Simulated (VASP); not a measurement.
# A VASP study of VSe2 (rev-vdW-DF2 + U): structure first, properties next, part 2 of 2

Aim: relax VSe2 with rev-vdW-DF2 + U, compute its properties on that cell and hold them against experiment. The start is a cell from a database of measured crystal structures.

VASP 6.6.1, plane waves and PAW; the level of theory is named at each step.

Still holding for the runs below: The cell holds one magnetic atom, so no antiferromagnetic order fits into it.

So far, moment of the cell, from the last line of the log (μB): step 2 (full relaxation (rev-vdW-DF2 + U)) 1.05; step 3 (second relaxation) 1.05; step 6 (density of states (rev-vdW-DF2 + U)) 1.02. The relaxed cell has a = 3.515, c = 5.994 Å (conventional setting).

The database entry behind the starting cell differs from later determinations by our own check (c about 0.5 % long), so it need not match the best structure at ambient conditions.

## (7) Zone-centre phonons (rev-vdW-DF2 + U) (continued)

Modes at Γ, with each element's share of the kinetic energy:

```tsv
mode	frequency (cm⁻¹)	symmetry	V %	Se %
1	-0.3	acoustic	24	76
2	-0.3	acoustic	25	75
3	-0.3	acoustic	25	75
4	144.9	Eg	0	100
5	144.9	Eg	0	100
6	195.5	Eu	75	25
7	195.5	Eu	75	25
8	195.9	A1g	0	100
9	318.8	A2u	76	24
```

Displacements in mode 4 (144.9 cm⁻¹), the largest set to 1:
```
V1   0.00  0.00  0.00
Se2  0.48 -1.00  0.00
Se3 -0.48  1.00  0.00
```

Displacements in mode 9 (318.8 cm⁻¹), the largest set to 1:
```
V1   0.00  0.00  1.00
Se2  0.00  0.00 -0.32
Se3  0.00  0.00 -0.32
```

The three acoustic modes lie within 0.3 cm⁻¹ of zero, and all others are real. By the characters of their eigenvectors the optical modes sort into (cm⁻¹) Raman active: Eg 145, A1g 196; infrared active: Eu 195, A2u 319. With a centre of inversion no mode is active in both.

## (8) Independent-particle dielectric function (rev-vdW-DF2 + U)

LOPTICS sums transitions from filled to empty bands. NBANDS is raised for it.

The input, INCAR:

```
SYSTEM = VSe2
PREC = Accurate
ENCUT = 400
EDIFF = 1E-06
NELM = 100
ISMEAR = 0
SIGMA = 0.05
LREAL = .FALSE.
ALGO = Normal
GGA = MK
AGGAC = 0
LUSE_VDW = .TRUE.
PARAM1 = 0.1234
PARAM2 = 0.711357
ZAB_VDW = -1.8867
LASPH = .TRUE.
NBANDS = 36
ISPIN = 2
MAGMOM = 1.412 -0.168 -0.168
LDAU = .TRUE.
LDAUTYPE = 2
LDAUL = 2 -1
LDAUU = 4 0
LDAUJ = 0 0
LDAUPRINT = 1
LMAXMIX = 4
LORBIT = 11
LWAVE = .FALSE.
LCHARG = .FALSE.
KPAR = 2
LOPTICS = .TRUE.
NEDOS = 1500
CSHIFT = 0.1
```

The input, POSCAR:

```
VSe2
1.0
    3.5151454049      0.0000000000      0.0000000000
   -1.7575727024      3.0442052186      0.0000000000
    0.0000000000      0.0000000000      5.9943826663
V Se
1 2
Direct
    0.0000000000      0.0000000000      0.0000000000
    0.3333333333      0.6666666667      0.2533507728
    0.6666666667      0.3333333333      0.7466492272
```

The input, KPOINTS:

```
Automatic mesh
0
Gamma
13 13 7
0 0 0
```

Potentials, in the order of the species: V_sv and Se (PBE family, release 64).

On the command line:

```bash
> mpirun -np 2 vasp_std
```

Wall time 2.4 min (2 MPI ranks of AMD EPYC 9R45, shared host); peak memory 1.6 GiB.

These are independent-particle spectra without excitons or local fields, and fine structure depends on the mesh and on CSHIFT. The intraband (Drude) part is not in this spectrum.

Numbers from this step:

| Item | Value |
| --- | --- |
| SCF cycles | 21 |
| bands | 36 |
| free energy (TOTEN) | -9.071 eV |
| energy at zero smearing | -9.070 eV |
| Fermi energy | 4.788 eV |
| pressure | -0.01512 GPa |
| moment of the cell, from the last line of the log | 1.037 μB |

The imaginary dielectric function has structure finer than the step of the table below, so its rows give means over 0.5 eV, whole bins alone (the curve runs from 0 to 25.0 eV). Peaks (eV: height): xx 1.66: 22.3, 9.19: 5.24; zz 0.36: 4.89, 3.55: 15.5, 8.03: 6.79.

Imaginary dielectric function against photon energy; means over each step:

```tsv
photon energy (eV)	xx	zz
0.5	6.51	3.19
1.0	15.7	5.15
1.5	21.3	7.09
2.0	17.5	8.28
2.5	14.6	9.58
3.0	14.4	11.0
3.5	12.4	14.8
4.0	9.32	11.6
4.5	6.74	7.63
5.0	6.26	6.33
5.5	4.69	5.71
6.0	2.79	4.40
6.5	2.44	3.96
7.0	2.62	4.27
7.5	3.16	5.06
8.0	4.05	6.38
8.5	4.80	6.15
9.0	5.00	5.27
9.5	4.80	4.40
10.0	4.18	4.21
10.5	4.22	3.98
11.0	3.64	3.57
11.5	2.95	3.12
12.0	2.37	2.57
12.5	2.24	2.29
13.0	2.04	2.00
13.5	1.66	1.58
14.0	1.52	1.22
14.5	1.28	1.05
15.0	1.06	0.917
15.5	0.921	0.788
16.0	0.719	0.618
16.5	0.592	0.591
17.0	0.539	0.536
17.5	0.471	0.475
18.0	0.405	0.461
18.5	0.372	0.386
19.0	0.323	0.328
19.5	0.290	0.285
20.0	0.266	0.245
20.5	0.244	0.222
21.0	0.220	0.216
21.5	0.214	0.227
22.0	0.198	0.200
22.5	0.197	0.174
23.0	0.173	0.173
23.5	0.131	0.169
24.0	0.127	0.150
24.5	0.108	0.119
```

Table of real dielectric function by photon energy:

```tsv
photon energy (eV)	xx	zz
0	31.5	17.7
1	24.6	16.8
2	5.31	13.0
3	3.60	10.0
4	-2.30	0.103
5	-1.41	0.671
6	-0.876	0.250
7	1.35	1.91
8	2.08	1.45
9	0.968	-0.876
10	-0.599	-0.944
11	-1.40	-1.36
12	-1.45	-1.69
13	-1.29	-1.64
14	-1.07	-1.29
15	-0.915	-0.937
16	-0.775	-0.680
17	-0.483	-0.482
18	-0.307	-0.285
19	-0.151	-0.172
20	-0.00916	-0.0247
21	0.116	0.114
22	0.203	0.172
23	0.224	0.245
24	0.308	0.280
```

## (9) Results

```
relaxed volume                            : 21.38 Å³/atom
relaxed conventional cell a, b, c         : 3.515, 3.515, 5.994 Å; angles 90.0, 90.0, 120.0°
space group after relaxing, within 0.02 Å : P-3m1 (No. 164)
moment of the cell (9×9×5 mesh)           : 1.05 μB
largest site moment (9×9×5 mesh)          : 1.41 μB on V1
band gap                                  : none, a metal
DOS at the Fermi level                    : 0.566 states/eV/cell
highest zone-centre mode                  : 319 cm⁻¹
```

In words: With rev-vdW-DF2 + U, VSe2 relaxes to 21.38 Å³/atom in space group P-3m1, comes out as a metal and keeps moments of up to 1.41 μB (9×9×5 mesh). Against the listed cell the volume lies +7.3 % (a +4.8 %, c -2.3 %). Bands along the symmetry lines (rev-vdW-DF2 + U), spin up: Of the bands kept, 2 cross the Fermi level on this path. Bands along the symmetry lines (rev-vdW-DF2 + U), spin down: Of the bands kept, 2 cross the Fermi level on this path. Zone-centre phonons (rev-vdW-DF2 + U): The highest mode in this list at Γ, 318.8 cm⁻¹, is mostly motion of V (76 % of the kinetic energy). Spin-orbit coupling is left out; it would split some degenerate bands. The k-sampling is coarse for a metal, so the Fermi level, moments, pressures and the shape of the cell carry errors. Only the typed magnetic starts were tried, so the magnetic ground state may differ and with it the other results. Modes at Γ alone can't show that the crystal is stable at other wave vectors. No search among competing phases was made, and a listed structure need not be the one stable at ambient conditions. All values are for a static lattice at zero temperature.

Computed beside measured:

| quantity | measured | rev-vdW-DF2, DFT+U |
| --- | --- | --- |
| lattice constant a (Å) | 3.356 | 3.515 (+4.7 %) |
| lattice constant c (Å) | 6.104 | 5.994 (-1.8 %) |
| Raman mode, A1g, undistorted phase (cm⁻¹) | 206 | 196 (-4.9 %) |

Measured values from arxiv:0808.1332 (2008) and arxiv:1912.05802 (2019).

Verdict: The lattice constant a is off by +4.7 %. The lattice constant c is off by -1.8 %. The Raman mode is off by -4.9 %. The magnetic state of these runs (an ordered one) need not be that of the sample, so the match is not graded. Zero-point motion and thermal expansion (measured at up to 300 K) are not in the computed lattice constants and Raman mode.

[Lines on the potential files, build, host, timing and source positions are cut from VASP's logs without a mark.]

[Logs are printed without paths, hosts, clocks, repeated set-up lines and the standing remarks that a program may print on its own settings, such as how far it seeks lower states.]

[Hosts, paths, dates, database ids (printed as entryN), source tags and the programs' standing remarks are cut or masked in the printed files.]

[A measured line is paired with the nearest computed mode of its activity, which favours agreement.]

[In band tables of VASP the shares of atoms and orbitals are scaled to a sum of 1 inside the atoms' spheres.]
